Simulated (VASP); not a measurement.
# Moments of BaMn2P2 against U, part 2 of 2

How do the moments of BaMn2P2 change with U? The starting structure is a measured crystal structure from the Crystallography Open Database. The reference starts from antiferromagnetic moments, in one pattern that fits into this cell.

VASP 6.6.1.

Results so far: PBEsol 3.37 μB on Mn; PBEsol+U (Mn d 2 eV) 3.91 μB on Mn.

**4. Run with PBEsol+U (Mn d 4 eV) (continued)**

Level of this step: PBEsol, DFT+U (Mn d 4 eV), spin-polarised from an antiferromagnetic start; plane waves and PAW (Ba_sv, Mn_pv, P) (VASP).

OUTCAR, selected parts (step 4):

```text
  Total        1.8983504      1.8983504      0.8743566      0.0000000      0.0000000      0.0000000
  in kB       28.5774210     28.5774210     13.1624055      0.0000000      0.0000000      0.0000000
  external PRESSURE =      23.4390825 kB  Pullay stress =       0.0000000 kB

 POSITION                                       TOTAL-FORCE (eV/Angst)
 -----------------------------------------------------------------------------------
      0.00000      0.00000      0.00000        -0.000000     -0.000000      0.000000
      2.01850     -0.00000      3.26525        -0.000000     -0.000000      0.000000
     -0.00000      2.01850      3.26525        -0.000000     -0.000000      0.000000
      0.00000      0.00000      8.39822        -0.000000     -0.000000     -0.552310
      0.00000      0.00000      4.66278         0.000000      0.000000      0.552310
 -----------------------------------------------------------------------------------
    total drift:                                0.000000     -0.000000      0.000000

  FREE ENERGIE OF THE ION-ELECTRON SYSTEM (eV)
  ---------------------------------------------------
  free  energy   TOTEN  =       -32.2960069079 eV

  energy  without entropy=      -32.2964447778  energy(sigma->0) =      -32.29615286

 magnetization (x)
# of ion       s       p       d       tot
------------------------------------------
    1        0.000   0.000   0.000   0.000
    2        0.047   0.065   4.094   4.206
    3       -0.047  -0.065  -4.094  -4.206
    4        0.000   0.000   0.000   0.000
    5        0.000   0.000   0.000   0.000
--------------------------------------------------
tot          0.000   0.000   0.000   0.000

[... 2 parts as in an earlier step ...]

[... 1 further part left out ...]
[key lines of the parts left out:]
E-fermi :   5.2808
```

PBEsol+U (Mn d 4 eV): the moments inside the Mn spheres have a mean size of 4.21 μB, and the cell carries 0.00 μB, with a gap of 0.48 eV on the mesh.

**5. Run with PBEsol+U (Mn d 6 eV)**

Against step 2 the input has LDAU = .TRUE., LDAUTYPE = 2, LDAUL = -1 2 -1, LDAUU = 0 6 0, LDAUJ = 0 0 0, LDAUPRINT = 1 and LASPH = .TRUE..

File INCAR:

```
SYSTEM = BaMn2P2
PREC = Accurate
ENCUT = 400
EDIFF = 1E-06
NELM = 150
ISMEAR = 1
SIGMA = 0.1
LREAL = .FALSE.
ALGO = Normal
GGA = PS
NBANDS = 31
ISPIN = 2
MAGMOM = 0 4 -4 0 0
LDAU = .TRUE.
LDAUTYPE = 2
LDAUL = -1 2 -1
LDAUU = 0 6 0
LDAUJ = 0 0 0
LDAUPRINT = 1
LASPH = .TRUE.
LMAXMIX = 4
LORBIT = 11
LWAVE = .FALSE.
LCHARG = .FALSE.
KPAR = 4
```

File POSCAR:

```
BaMn2P2
1.0
   -2.0185000000      2.0185000000      6.5305000000
    2.0185000000     -2.0185000000      6.5305000000
    2.0185000000      2.0185000000     -6.5305000000
Ba Mn P
1 2 2
Direct
    0.0000000000      0.0000000000      0.0000000000
    0.2500000000      0.7500000000      0.5000000000
    0.7500000000      0.2500000000      0.5000000000
    0.6430000000      0.6430000000      0.0000000000
    0.3570000000      0.3570000000      0.0000000000
```

File KPOINTS:

```
Automatic mesh
0
Gamma
10 10 10
0 0 0
```

PAW data sets: Ba_sv, Mn_pv and P (PBE family, release 64).

Launch:

```
$ mpirun -np 4 vasp_std
```

The log of the run:

```text
[... set-up lines as in an earlier step ...]
 entering main loop
       N       E                     dE             d eps       ncg     rms          rms(c)
DAV:   1     0.399628393269E+03    0.39963E+03   -0.21153E+04 13888   0.125E+03
DAV:   2    -0.582805389868E+00   -0.40021E+03   -0.38320E+03 13618   0.366E+02
DAV:   3    -0.297242664706E+02   -0.29141E+02   -0.28294E+02 16641   0.102E+02
DAV:   4    -0.305944692069E+02   -0.87020E+00   -0.86565E+00 16908   0.164E+01
[...]
DAV:  14    -0.308359200510E+02    0.30433E-05   -0.20706E-05 14819   0.291E-02    0.338E-02
DAV:  15    -0.308359256364E+02   -0.55854E-05   -0.28226E-05 16288   0.290E-02    0.101E-02
DAV:  16    -0.308359261620E+02   -0.52558E-06   -0.22588E-06 14651   0.101E-02
   1 F= -.30835926E+02 E0= -.30836092E+02  d E =0.496728E-03  mag=    -0.0000
```

Wall time 2.9 min (4 MPI ranks of Intel Xeon 6975P-C (Granite Rapids), shared host); peak memory 2.6 GiB; 11 min of CPU time.

From OUTCAR (step 5):

```text
  Total        4.1198787      4.1198787      2.6338565      0.0000000     -0.0000000      0.0000000
  in kB       62.0199032     62.0199032     39.6495960      0.0000000     -0.0000000      0.0000000
  external PRESSURE =      54.5631342 kB  Pullay stress =       0.0000000 kB

 POSITION                                       TOTAL-FORCE (eV/Angst)
 -----------------------------------------------------------------------------------
      0.00000      0.00000      0.00000         0.000000      0.000000     -0.000000
      2.01850     -0.00000      3.26525         0.000000      0.000000     -0.000000
     -0.00000      2.01850      3.26525         0.000000      0.000000     -0.000000
      0.00000      0.00000      8.39822         0.000000      0.000000     -1.061755
      0.00000      0.00000      4.66278        -0.000000     -0.000000      1.061755
 -----------------------------------------------------------------------------------
    total drift:                                0.000000      0.000000      0.000000

  FREE ENERGIE OF THE ION-ELECTRON SYSTEM (eV)
  ---------------------------------------------------
  free  energy   TOTEN  =       -30.8359261620 eV

  energy  without entropy=      -30.8364228900  energy(sigma->0) =      -30.83609174

 magnetization (x)
# of ion       s       p       d       tot
------------------------------------------
    1        0.000   0.000   0.000   0.000
    2        0.049   0.067   4.284   4.400
    3       -0.049  -0.067  -4.284  -4.400
    4        0.000   0.000   0.000   0.000
    5        0.000   0.000   0.000   0.000
--------------------------------------------------
tot          0.000   0.000   0.000   0.000

[... 2 parts as in an earlier step ...]

[... 1 further part left out ...]
[key lines of the parts left out:]
E-fermi :   5.2739
```

PBEsol+U (Mn d 6 eV): the moments inside the Mn spheres have a mean size of 4.40 μB, and the cell carries 0.00 μB, with a gap of 0.54 eV on the mesh.

**6. All runs side by side**

```
                 run  mean size of the moment on Mn (μB)  cell (μB)  gap on the mesh (eV)  core minutes
              PBEsol                                3.37        0.0                  0.05          10.3
PBEsol+U (Mn d 2 eV)                                3.91        0.0                  0.31          12.5
PBEsol+U (Mn d 4 eV)                                4.21        0.0                  0.48          11.5
PBEsol+U (Mn d 6 eV)                                 4.4        0.0                  0.54          11.5
```

Core minutes are wall time times ranks of the run shown, on a shared host.

**7. Summary of results**

| Item | Value |
| --- | --- |
| mean size of the moment on Mn, PBEsol | 3.37 μB |
| mean size of the moment on Mn, PBEsol+U (Mn d 2 eV) | 3.91 μB |
| mean size of the moment on Mn, PBEsol+U (Mn d 4 eV) | 4.21 μB |
| mean size of the moment on Mn, PBEsol+U (Mn d 6 eV) | 4.40 μB |

What this shows: In order of rising U the Mn moment is 3.37, 3.91, 4.21, 4.40 μB and the gap on the mesh 0.047 eV, 0.308 eV, 0.477 eV, 0.542 eV. DFT+U can end in one of several states, and no search among them was made. LASPH is on in some of these runs and off in others, which adds a little to the differences. Orbital moments aren't included. Experiment finds antiferromagnetic order in this phase at low temperature (arxiv:2402.06432), which need not be an order tried here. Moments are counted inside the PAW spheres, so the part between the atoms is missing from them. The magnetic order was set by hand and not searched for; longer or canted orders weren't tried. Further runs on this material are not shown.

[Lines on the potential files, build, host, timing and source positions are cut from VASP's logs without a mark.]

[Logs are printed without paths, hosts, clocks, repeated set-up lines and the standing remarks that a program may print on its own settings, such as how far it seeks lower states.]

[Hosts, paths, dates, database ids (printed as entryN), source tags and the programs' standing remarks are cut or masked in the printed files.]
